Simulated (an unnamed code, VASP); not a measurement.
**Cross-check of SnSb between VASP and the unnamed code**

One calculation is typed for both programs; each brings its own data sets. How far apart do they land? The cell is taken from a series of runs on this material, whose earlier steps may have relaxed, scaled, displaced or heated it; both programs get it as it stands.

Method: plane waves, with VASP 6.6.1 beside it; PBEsol, in the unnamed code.

## (1) The starting structure

Symmetry: Pm-3m, No. 221, cubic system. The conventional cell has a = 3.741 Å, b = 3.741 Å, c = 3.741 Å, α = 90.00°, β = 90.00°, γ = 90.00°. Nearest to Sn lie 8 Sb at 3.24 Å. Nearest to Sb lie 8 Sn at 3.24 Å. Farther neighbours are not listed.

As a file:

```xyz
2
Lattice="3.7409 0.0000 0.0000 0.0000 3.7409 0.0000 0.0000 0.0000 3.7409" Properties=species:S:1:pos:R:3 pbc="T T T"
Sn    1.8705    1.8705    1.8705
Sb    0.0000    0.0000    0.0000
```

## (2) VASP: relaxation of cell and atoms, PBEsol, pair 1

The relaxed volume is the usual yardstick between codes: in a stiff, nearly cubic crystal its relative difference is about their pressure difference at one cell divided by the bulk modulus.

Lines of VASP's logs that name or quote its potential files are left out.

INCAR reads:

```
SYSTEM = SnSb
PREC = Accurate
ENCUT = 500
EDIFF = 1E-07
NELM = 120
ISMEAR = 1
SIGMA = 0.2
LREAL = .FALSE.
ALGO = Normal
GGA = PS
NBANDS = 15
LORBIT = 11
LWAVE = .FALSE.
LCHARG = .FALSE.
ISIF = 3
IBRION = 2
NSW = 80
EDIFFG = -0.005
LASPH = .TRUE.
GGA_COMPAT = .FALSE.
NELMIN = 4
KPAR = 2
```

POSCAR reads:

```
SnSb
1.0
    3.7409280000      0.0000000000      0.0000000000
    0.0000000000      3.7409280000      0.0000000000
    0.0000000000      0.0000000000      3.7409280000
Sn Sb
1 1
Direct
    0.5000000000      0.5000000000      0.5000000000
    0.0000000000      0.0000000000      0.0000000000
```

KPOINTS reads:

```
Automatic mesh
0
Gamma
12 12 12
0 0 0
```

PAW data sets: Sn_d and Sb (PBE family, release 64).

Run with:

```console
$ mpirun -np 2 vasp_std
```

Numbers of over 12 decimals in the logs are rounded to 6 here.

Log:

```text
[banner, memory and clock lines left out]
running    2 mpi-ranks, on    1 nodes
 distrk:  each k-point on    1 cores,    2 groups
 distr:  one band on    1 cores,    1 groups

 POSCAR found type information on POSCAR SnSb
 POSCAR found :  2 types and       2 ions
|                                                                             |
|               ----> ADVICE to this user running VASP <----                  |
|                                                                             |
|     You enforced a specific xc type in the INCAR file but a different       |
|     [... a line on the potential file left out ...]
|     I HOPE YOU KNOW WHAT YOU ARE DOING!                                     |
|                                                                             |

 LDA part: xc-table for (Slater+PW92), standard interpolation
 POSCAR, INCAR and KPOINTS ok, starting setup
 FFT: planning ... GRIDC
 FFT: planning ... GRID_SOFT
 FFT: planning ... GRID
 WAVECAR not read
 entering main loop
       N       E                     dE             d eps       ncg     rms          rms(c)
DAV:   1     0.108876712677E+03    0.10888E+03   -0.87910E+03  2548   0.142E+03
DAV:   2    -0.651156040266E+00   -0.10953E+03   -0.10723E+03  2800   0.350E+02
DAV:   3    -0.850880343366E+01   -0.78576E+01   -0.78242E+01  3094   0.827E+01
DAV:   4    -0.868859523505E+01   -0.17979E+00   -0.17974E+00  3017   0.137E+01
DAV:   5    -0.869529936964E+01   -0.67041E-02   -0.67038E-02  3407   0.256E+00    0.228E+00
DAV:   6    -0.867519507173E+01    0.20104E-01   -0.28167E-02  3269   0.241E+00    0.126E+00
DAV:   7    -0.866897326923E+01    0.62218E-02   -0.14742E-02  3269   0.156E+00    0.176E-01
DAV:   8    -0.866860962409E+01    0.36365E-03   -0.11438E-03  3262   0.446E-01    0.331E-02
DAV:   9    -0.866860524875E+01    0.43753E-05   -0.71034E-05  3101   0.858E-02    0.148E-02
DAV:  10    -0.866860514679E+01    0.10196E-06   -0.40619E-06  3312   0.253E-02    0.296E-03
DAV:  11    -0.866860506448E+01    0.82315E-07   -0.35693E-07  3066   0.546E-03
   1 F= -.86686051E+01 E0= -.86682776E+01  d E =-.866861E+01
 curvature:   0.00 expect dE= 0.000E+00 dE for cont linesearch  0.000E+00
 trial: gam= 0.00000 g(F)=  0.000E+00 g(S)=  0.174E-04 ort = 0.000E+00 (trialstep = 0.100E+01)
 search vector abs. value=  0.174E-04
 bond charge predicted
       N       E                     dE             d eps       ncg     rms          rms(c)
DAV:   1    -0.866879728966E+01   -0.19214E-03   -0.42421E-03  3255   0.105E+00    0.764E-02
DAV:   2    -0.866863919245E+01    0.15810E-03   -0.25872E-04  3269   0.276E-01    0.338E-02
DAV:   3    -0.866860221468E+01    0.36978E-04   -0.10578E-04  3421   0.163E-01    0.445E-03
DAV:   4    -0.866860179451E+01    0.42017E-06   -0.27828E-06  2926   0.182E-02    0.212E-03
DAV:   5    -0.866860187905E+01   -0.84533E-07   -0.21805E-07  2845   0.452E-03
   2 F= -.86686019E+01 E0= -.86682586E+01  d E =0.318543E-05
 trial-energy change:    0.000003  1 .order    0.000002   -0.000017    0.000021
 step:   0.4030(harm=  0.4504)  dis= 0.00000  next Energy=    -8.668608 (dE=-0.342E-05)
 bond charge predicted
       N       E                     dE             d eps       ncg     rms          rms(c)
DAV:   1    -0.866867711063E+01   -0.75316E-04   -0.15158E-03  3255   0.629E-01    0.457E-02
DAV:   2    -0.866862188215E+01    0.55228E-04   -0.92200E-05  3171   0.165E-01    0.202E-02
DAV:   3    -0.866860814203E+01    0.13740E-04   -0.37832E-05  3428   0.974E-02    0.266E-03
DAV:   4    -0.866860730928E+01    0.83275E-06   -0.99207E-07  2779   0.109E-02    0.126E-03
DAV:   5    -0.866860687814E+01    0.43114E-06   -0.65488E-08  1750   0.265E-03    0.402E-04
DAV:   6    -0.866860678934E+01    0.88807E-07   -0.18477E-08  1470   0.157E-03
   3 F= -.86686068E+01 E0= -.86682729E+01  d E =-.172486E-05
 curvature:  -0.22 expect dE=-0.298E-07 dE for cont linesearch -0.298E-07
 trial: gam= 0.00000 g(F)=  0.401E-63 g(S)=  0.133E-06 ort =-0.152E-05 (trialstep = 0.881E+00)
 search vector abs. value=  0.133E-06
 reached required accuracy - stopping structural energy minimisation
```

OUTCAR, selected parts (step 2):

```text
ion  position               nearest neighbor table
   1  0.500  0.500  0.500-   2 3.24   2 3.24   2 3.24   2 3.24   2 3.24   2 3.24   2 3.24   2 3.24

  LATTYP: Found a simple cubic cell.
 ALAT       =     3.7409280000

 Subroutine GETGRP returns: Found 48 space group operations
 (whereof 48 operations were pure point group operations)

The static configuration has the point symmetry O_h .

 Found     84 irreducible k-points:

   k-points           NKPTS =     84   k-points in BZ     NKDIM =     84   number of bands    NBANDS=     15

   dimension x,y,z NGX =    28 NGY =   28 NGZ =   28
   dimension x,y,z NGXF=    56 NGYF=   56 NGZF=   56

   ENCUT  =  500.0 eV  36.75 Ry    6.06 a.u.   6.82  6.82  6.82*2*pi/ulx,y,z

   NELECT =      19.0000    total number of electrons

 k-points in reciprocal lattice and weights: Automatic mesh
   0.00000000  0.00000000  0.00000000       0.001
   0.08333333  0.00000000  0.00000000       0.003
   0.16666667  0.00000000  0.00000000       0.003
   0.25000000  0.00000000  0.00000000       0.003
   0.33333333  0.00000000  0.00000000       0.003
   0.41666667  0.00000000  0.00000000       0.003
   0.50000000  0.00000000  0.00000000       0.002
   0.08333333  0.08333333  0.00000000       0.007
   0.16666667  0.08333333  0.00000000       0.014
[...]
0.50000000  0.50000000  0.41666667       0.003
   0.50000000  0.50000000  0.50000000       0.001

 average (electrostatic) potential at core
       1 -98.3294       2 -84.1001

 E-fermi :   8.5289

 k-point     1 :       0.0000    0.0000    0.0000
  band No.  band energies     occupation
    ...
      6      -3.8056      2.00000
      7       4.7422      2.00000
      8       7.1623      2.00000
      9       7.1623      2.00000
     10       7.1623      2.00000
     11      11.8817     -0.00000
     12      11.8817     -0.00000
     13      15.6105      0.00000
     14      15.6105      0.00000
     15      15.6105      0.00000

 k-point     2 :       0.0833    0.0000    0.0000
  band No.  band energies     occupation
    ...
      6      -3.7315      2.00000
      7       4.3437      2.00000
      8       7.2362      2.00000
      9       7.2454      2.00000
     10       7.2454      2.00000
     11      11.9436     -0.00000
     12      12.4018     -0.00000
     13      15.1742      0.00000
     14      15.2934      0.00000
     15      15.2934      0.00000

 k-point     3 :       0.1667    0.0000    0.0000
  band No.  band energies     occupation
    ...
      6      -3.5099      2.00000
      7       3.4035      2.00000
      8       7.4495      2.00000
      9       7.4928      2.00000
     10       7.4928      2.00000
     11      12.1293     -0.00000
     12      13.6097      0.00000
     13      14.2771      0.00000
     14      14.4736      0.00000
     15      14.4736      0.00000

  Total        0.0013562      0.0013562      0.0013562     -0.0000000     -0.0000000     -0.0000000
  in kB        0.0415246      0.0415246      0.0415246     -0.0000000     -0.0000000     -0.0000000
  external PRESSURE =       0.0415246 kB  Pullay stress =       0.0000000 kB

  energy-cutoff  :      500.00
  volume of cell :       52.33
      direct lattice vectors                 reciprocal lattice vectors
     3.740363961  0.000000000  0.000000000     0.267353661 -0.000000000  0.000000000
     0.000000000  3.740363961  0.000000000     0.000000000  0.267353661 -0.000000000
     0.000000000  0.000000000  3.740363961     0.000000000 -0.000000000  0.267353661

 POSITION                                       TOTAL-FORCE (eV/Angst)
 -----------------------------------------------------------------------------------
      1.87018      1.87018      1.87018         0.000000      0.000000      0.000000
      0.00000      0.00000      0.00000        -0.000000     -0.000000      0.000000
 -----------------------------------------------------------------------------------
    total drift:                                0.000000      0.000000      0.000000

  FREE ENERGIE OF THE ION-ELECTRON SYSTEM (eV)
  ---------------------------------------------------
  free  energy   TOTEN  =        -8.6686067893 eV

  energy  without entropy=       -8.6676051574  energy(sigma->0) =       -8.66827291

 reached required accuracy - stopping structural energy minimisation

 total charge
# of ion       s       p       d       tot
------------------------------------------
    1        1.294   0.871   9.988  12.153
    2        1.233   1.101   0.036   2.370
--------------------------------------------------
tot          2.527   1.973  10.024  14.523

[... 3 further parts left out ...]
```

CONTCAR:

```
SnSb
   1.00000000000000
     3.7403639608814800    0.0000000000000000    0.0000000000000000
     0.0000000000000000    3.7403639608814800    0.0000000000000000
     0.0000000000000000    0.0000000000000000    3.7403639608814800
  Sn              Sb
     1     1
Direct
     0.5000000000000000    0.5000000000000000    0.5000000000000000
     0.0000000000000000    0.0000000000000000    0.0000000000000000
```

The run keeps the 48 symmetry operations of its start, so it cannot find a distortion of lower symmetry.

## (3) the unnamed code: relaxation of cell and atoms, PBEsol, pair 1

The unnamed code runs on its PAW soft_1 files.

The same cell, functional, mesh and smearing now go to the unnamed code, which takes its cutoff from its data sets.

input.yaml reads:

```yaml
crystal:
  lattice:
    - [3.7409278287, 0.0, 0.0]
    - [0.0, 3.7409278287, 0.0]
    - [0.0, 0.0, 3.7409278287]
  atoms:
    - { symbol: Sn, position: [0.5, 0.5, 0.5] }
    - { symbol: Sb, position: [0.0, 0.0, 0.0] }
kpoints:
  mp_grid: { grid: [12, 12, 12] }
hamiltonian:
  xc: pbesol
  pseudopotentials: { kind: paw, paw: { folder: soft_1 }, xc_functional: pbe }
scf:
  occupations: { method: methfessel_paxton, width: 0.2 }
output:
  forces: true
  stress: true
  eigenvalues: true
relax:
  adjacent_minimum: "off"
  f_tol: 0.001
  max_steps: 60
  cell: { stress_tol: 0.01 }
```

Run with:

```console
$ dft run input.yaml --threads 4 --pin off --max-ram 10240MiB --backend cpu --events-out ev --progress --plain --runs-dir out
```

Log:

```text
Engine: dft, aarch64-unknown-linux-gnu
Pseudopotentials: kind: paw
Pseudopotential: Sn, paw, valence charge 14, recommended cutoff 420 eV (normal), soft_1/Sn.paw
Pseudopotential: Sb, paw, valence charge 15, recommended cutoff 420 eV (normal), soft_1/Sb.paw
Functional definition: PBEsol
  exchange = pbesol_x
  correlation = pbesol_c
Crystal: 2 atoms, lattice volume = 52.353 Å³
Basis set: ecut = 420 eV, 1021 PW (Γ), exchange–correlation on 54×54×54 points (8 copies of the dense FFT grid, shifted against one another)
Bands: 19, of which v1, the nominal top of the filled ones, is band 15 counted from 1 (14 counted from 0)
Symmetry: 48 space group operations
Space group: Pm-3m (ITA 221), of the structure as read, at distance tolerance 3.7e-5 Å
k-points: 84 of 1728
Non-local potential: Sn, projectors of the file, l = 0: 2, l = 1: 2, l = 2: 2, l = 3: 1
Non-local potential: Sb, projectors of the file, l = 0: 2, l = 1: 2, l = 2: 2, l = 3: 1
PAW form: soft (Blöchl's): semilocal exchange-correlation on the pseudo side does not see the compensation charge
PAW frozen core: Sn, regenerated for the run's functional, and the local potential with it (the file was generated under x = pbe(κ = 0.804, μ = 0.219515), c = pbe(β = 0.066725))
PAW frozen core: Sb, regenerated for the run's functional, and the local potential with it (the file was generated under x = pbe(κ = 0.804, μ = 0.219515), c = pbe(β = 0.066725))
PAW one-centre angular grid: Sn, 590 points (default); XC on 64 Gauss nodes
PAW one-centre angular grid: Sb, 590 points (default); XC on 64 Gauss nodes
Initial density: superposition of atomic densities (chi_scale 0.1, normalization cell, long waves kept (reshape's long-wave potential 0.00 eV rms))
Initial wavefunctions: pseudopotential atomic-orbital guess
Functional: x = pbesol(κ = 0.804, μ = 0.123457), c = pbesol(β = 0.046)
SCF iter   1: F=—  HF=-12357.890680 eV  |F-HF|=—  |Δ(HF+E_count)|=         —  Δρ=1.06e-2  dr2=7.47e-2  ethr=3.10e-3  ⟨swp⟩=6.0  Hψ=8064  notcnv=0
preconditioner: auto → Kerker (q_TF=auto, 2.472 Å⁻¹)  [metal: Δε(μ)=0.006 eV  Ē_g=17.502 eV  σ=0.200 eV  W_gap=0.02  n_scr=18 (ndim 8)  ℏωp=22.4 eV  f_vac=0.000  D(μ)=1.21/eV (n_scr^D=6)]
SCF iter   2: F=—  HF=-12357.871081 eV  |F-HF|=—  |Δ(HF+E_count)|=   1.96e-2  S|Δr|=    0.00e0  Δρ=6.74e-3  dr2=2.94e-2  ethr=2.58e-4  ⟨swp⟩=1.0  Hψ=2269  notcnv=0
SCF iter   3: F=—  HF=-12357.861725 eV  |F-HF|=—  |Δ(HF+E_count)|=   9.36e-3  S|Δr|=    0.00e0  Δρ=1.12e-3  dr2=6.13e-4  ethr=1.01e-4  ⟨swp⟩=3.0  Hψ=2854  notcnv=0
SCF iter   4: F=—  HF=-12357.861530 eV  |F-HF|=—  |Δ(HF+E_count)|=   1.95e-4  S|Δr|=    0.00e0  Δρ=3.14e-4  dr2=7.84e-5  ethr=2.11e-6  ⟨swp⟩=2.0  Hψ=2055  notcnv=0
SCF iter   5: F=—  HF=-12357.861499 eV  |F-HF|=—  |Δ(HF+E_count)|=   3.17e-5  S|Δr|=    0.00e0  Δρ=9.85e-5  dr2=1.05e-5  ethr=2.70e-7  ⟨swp⟩=2.0  Hψ=2382  notcnv=0  defer=1
SCF iter   6: F=—  HF=-12357.861496 eV  |F-HF|=—  |Δ(HF+E_count)|=   2.77e-6  S|Δr|=    0.00e0  Δρ=2.03e-5  dr2=1.47e-7  ethr=3.60e-8  ⟨swp⟩=2.2  Hψ=2023  notcnv=0  defer=1
SCF iter   7: F=-12357.861496 eV  HF=-12357.861496 eV  |F-HF|=1.24e-8  |Δ(HF+E_count)|=   3.67e-8  S|Δr|=    0.00e0  Δρ=5.72e-6  dr2=1.72e-8  ethr=3.45e-10  ⟨swp⟩=7.2  Hψ=7993  notcnv=0
SCF 1 converged in 7 iterations: F = -12357.861496 eV  dr2 = 1.72e-8
  greatest PAW one-centre occupation: 0.996 electrons in one spin orbital (limit 2), on the Sb atom at site 1 (counted from 0), in its partial waves of l = 2
relax step   1: F+E_penalty+E_count = -12357.86149603 eV  Δ(F+E_penalty+E_count) = +0.000e0 eV  max|allowed force component| = 1.735e-29 eV/Å  Δτ_max = 0.0000 Å  P = -0.016 GPa  Ω = 52.353 Å³  (7 SCF iters, dr2 threshold 1.00e-7 eV, accepted)
[...]
relax step   2: F+E_penalty+E_count = -12357.86149827 eV  Δ(F+E_penalty+E_count) = -2.243e-6 eV  max|allowed force component| = 1.841e-30 eV/Å  Δτ_max = 0.0000 Å  P = +0.007 GPa  Ω = 52.333 Å³  energy of the carried Pulay correction = +1.682e-6 eV  (3 SCF iters, dr2 threshold 6.51e-10 eV, accepted)
[...]
relax step   3: F+E_penalty+E_count = -12357.86149480 eV  Δ(F+E_penalty+E_count) = +3.470e-6 eV  max|allowed force component| = 2.353e-29 eV/Å  Δτ_max = 0.0000 Å  P = +0.007 GPa  Ω = 52.333 Å³  stress off target by 7.08e-3 GPa  SCF on the basis re-selected at this cell (its energy is not comparable with the rows above)  (7 SCF iters)
basis re-selected at this cell: Δ(F+E_penalty+E_count) = +3.470e-6 eV, ΔP = -0.000 GPa vs the last step (what re-selecting the basis moved, of the pressure what is left beyond the Pulay correction that the steps carried, after the strain that the cell walked since its last selection, with what the two solves' SCF thresholds leave and, on support functions, any second-order correction that the steps lacked; it is no m [...]
SCF converged after 7 iterations
Stability not checked: this state was not tested for a lower state beside it, because cold or Methfessel-Paxton smearing, or corrected tetrahedra, fill the levels in a way that the test cannot read (fill_not_monotonic; see scf.lower_state_search)
Free energy (F): -12357.861495 eV
Harris-Foulkes:  -12357.861495 eV  (|F-HF|=5.46e-12)
Internal energy: -12357.860586 eV  (E = F + TS)
E sigma→0 (E₀):  -12357.861268 eV
Entropy (-TS):   -0.000909 eV (-0.454 meV/atom)
Fermi energy:    11.743631 eV
--- Per-component energies (eV) ---
  E_band       = -209.253114
  E_kinetic    = 330.738812
  E_local      = -2359.882686  (includes V_loc(G=0)·N_el)
  E_nonlocal   = 537.804499
  E_hartree    = 1066.163764
  E_xc         = -223.853478
  E_vxc        = -172.282549  (∫ρ·V_xc dr)
  E_paw        = -8761.897235  (= ΣΔE_a)
  E_vpaw       = -677.959182  (= ΣTr[D̂ρ^β])
  E_aug_tail   = 0.000434  (compensation charges beyond the density's cutoff)
  E_ewald      = -2947.551390
  E_core_change = 0.616695  (= ΣΔE_core)
  E_smearing   = -0.000909  (= −TS)
  E_closure    = -0.000000  (closes the sum)
  Σ components = -12357.861495   (vs F -12357.861495, Δ=0.00e0)
--- Forces (eV/Å), atoms counted from 1 ---
  atom   1  Sn     0.00000000    -0.00000000     0.00000000
  atom   2  Sb     0.00000000     0.00000000     0.00000000
  max |Σ_I F_I| component: 4.76e-29 eV/Å
--- Stress (GPa, compression-positive) ---
        0.007078      -0.000000       0.000000
        0.000000       0.007078      -0.000000
        0.000000      -0.000000       0.007078
  P = ⅓ Tr σ = 0.0071 GPa (0.071 kbar)
--- Band table (eV; the first three rows and the last of 84) ---
  k-point 0: bands = [... 11 lower, 7.9455, 10.3788, 10.3788, 10.3788, 15.1106, 15.1106, 18.8198, 18.8198]
  k-point 1: bands = [... 11 lower, 7.5495, 10.4511, 10.4618, 10.4618, 15.1729, 15.6336, 18.3843, 18.5084]
  k-point 2: bands = [... 11 lower, 6.6134, 10.6622, 10.7088, 10.7088, 15.3602, 16.8423, 17.4981, 17.6952]
  k-point 83: bands = [... 11 lower, 6.5937, 9.1060, 9.1060, 9.1060, 9.9626, 9.9626, 9.9626, 28.3884]
--- Relaxed structure (2 steps of the walk, 2 accepted, 1 SCFs on fresh bases) ---
  F+E_penalty+E_count = -12357.86149480 eV   max|allowed force component| = 2.353e-29 eV/Å   (the final SCF, on the basis selected at the relaxed cell)
  cell:  # Å, volume = 52.3329 Å³
    - [3.740460, 0.0, 0.0]
    - [0.0, 3.740460, 0]
    - [0.0, 0, 3.740460]
  atoms:
    - { symbol: Sn, position: [0.5, 0.5, 0.5] }
    - { symbol: Sb, position: [0, 0.0, 0] }
```

The job ended after 4.4 s (4 threads of Arm Neoverse V1, shared host; peak memory 0.4 GiB).

## (4) Differences

Known differences besides the potentials themselves: the data sets hold 29 valence electrons in the unnamed code (on its PAW soft_1 files) and 19 in VASP; the cutoff is 420 eV in the unnamed code and 500 eV in VASP; the unnamed code makes its cores anew for this functional, VASP keeps those of its PBE data sets; the unnamed code adds a Pulay correction to the stress that steers its cell, VASP none. Total energies have different zeros and are not compared.

The two programs side by side:

| quantity | unnamed code | VASP | difference |
| --- | --- | --- | --- |
| volume (Å³) | 52.33 | 52.33 | +0.01 % |
| edge a after relaxation, in the typed setting (Å) | 3.740 | 3.740 | +0.00 % |

## (5) the unnamed code: relaxation of cell and atoms, PBEsol, pair 2

The relaxed volume is the usual yardstick between codes: in a stiff, nearly cubic crystal its relative difference is about their pressure difference at one cell divided by the bulk modulus. This pair takes another cell of the material, with 4 atoms against 2 for the pair before.

The cell is taken from a series of runs on this material, whose earlier steps may have relaxed, scaled, displaced or heated it; both programs get it as it stands.

input.yaml, the sections that differ from step 3:

```yaml
crystal:
  lattice:
    - [5.1384161958, 0.0, 0.0]
    - [0.0, 5.1384161958, 0.0]
    - [0.0, 0.0, 4.1681759158]
  atoms:
    - { symbol: Sn, position: [0.0, 0.0, 0.5] }
    - { symbol: Sn, position: [0.5, 0.5, 0.5] }
    - { symbol: Sb, position: [0.0, 0.5, 0.8871170452] }
    - { symbol: Sb, position: [0.5, 0.0, 0.1128829548] }
kpoints:
  mp_grid: { grid: [8, 8, 10] }
# hamiltonian, scf, output, relax: as in step 3
```

Log:

```text
[...]
Crystal: 4 atoms, lattice volume = 110.054 Å³
Basis set: ecut = 420 eV, 2117 PW (Γ), exchange–correlation on 72×72×60 points (8 copies of the dense FFT grid, shifted against one another)
Bands: 35, of which v1, the nominal top of the filled ones, is band 29 counted from 1 (28 counted from 0)
Symmetry: 16 space group operations
[...]
k-points: 90 of 640
[...]
--- Relaxed structure (3 steps of the walk, 3 accepted, 1 SCFs on fresh bases) ---
[...]
cell:  # Å, volume = 110.1712 Å³
    - [5.139392, 0, 0]
    - [0, 5.139392, 0]
    - [0, 0, 4.171043]
  atoms:
    - { symbol: Sn, position: [0, 0.0, 0.500000] }
    - { symbol: Sn, position: [0.5, 0.5, 0.500000] }
    - { symbol: Sb, position: [0, 0.5, 0.886229] }
    - { symbol: Sb, position: [0.5, 0, 0.113771] }
[key lines of the parts left out:]
SCF converged after 7 iterations
Free energy (F): -24715.946516 eV
Fermi energy:    10.906767 eV
P = ⅓ Tr σ = -0.0024 GPa (-0.024 kbar)
```

It took 20 s on 4 threads of Arm Neoverse V1, shared host; peak memory 0.59 GiB.

[end of part 1 of 2]

[Lines on the potential files, build, host, timing and source positions are cut from VASP's logs without a mark.]

[Logs are printed without paths, hosts, clocks, repeated set-up lines and the standing remarks that a program may print on its own settings, such as how far it seeks lower states.]

[Hosts, paths, dates, database ids (printed as entryN), source tags and the programs' standing remarks are cut or masked in the printed files.]

[VASP runs that did not converge can be left out without a line of their own.]
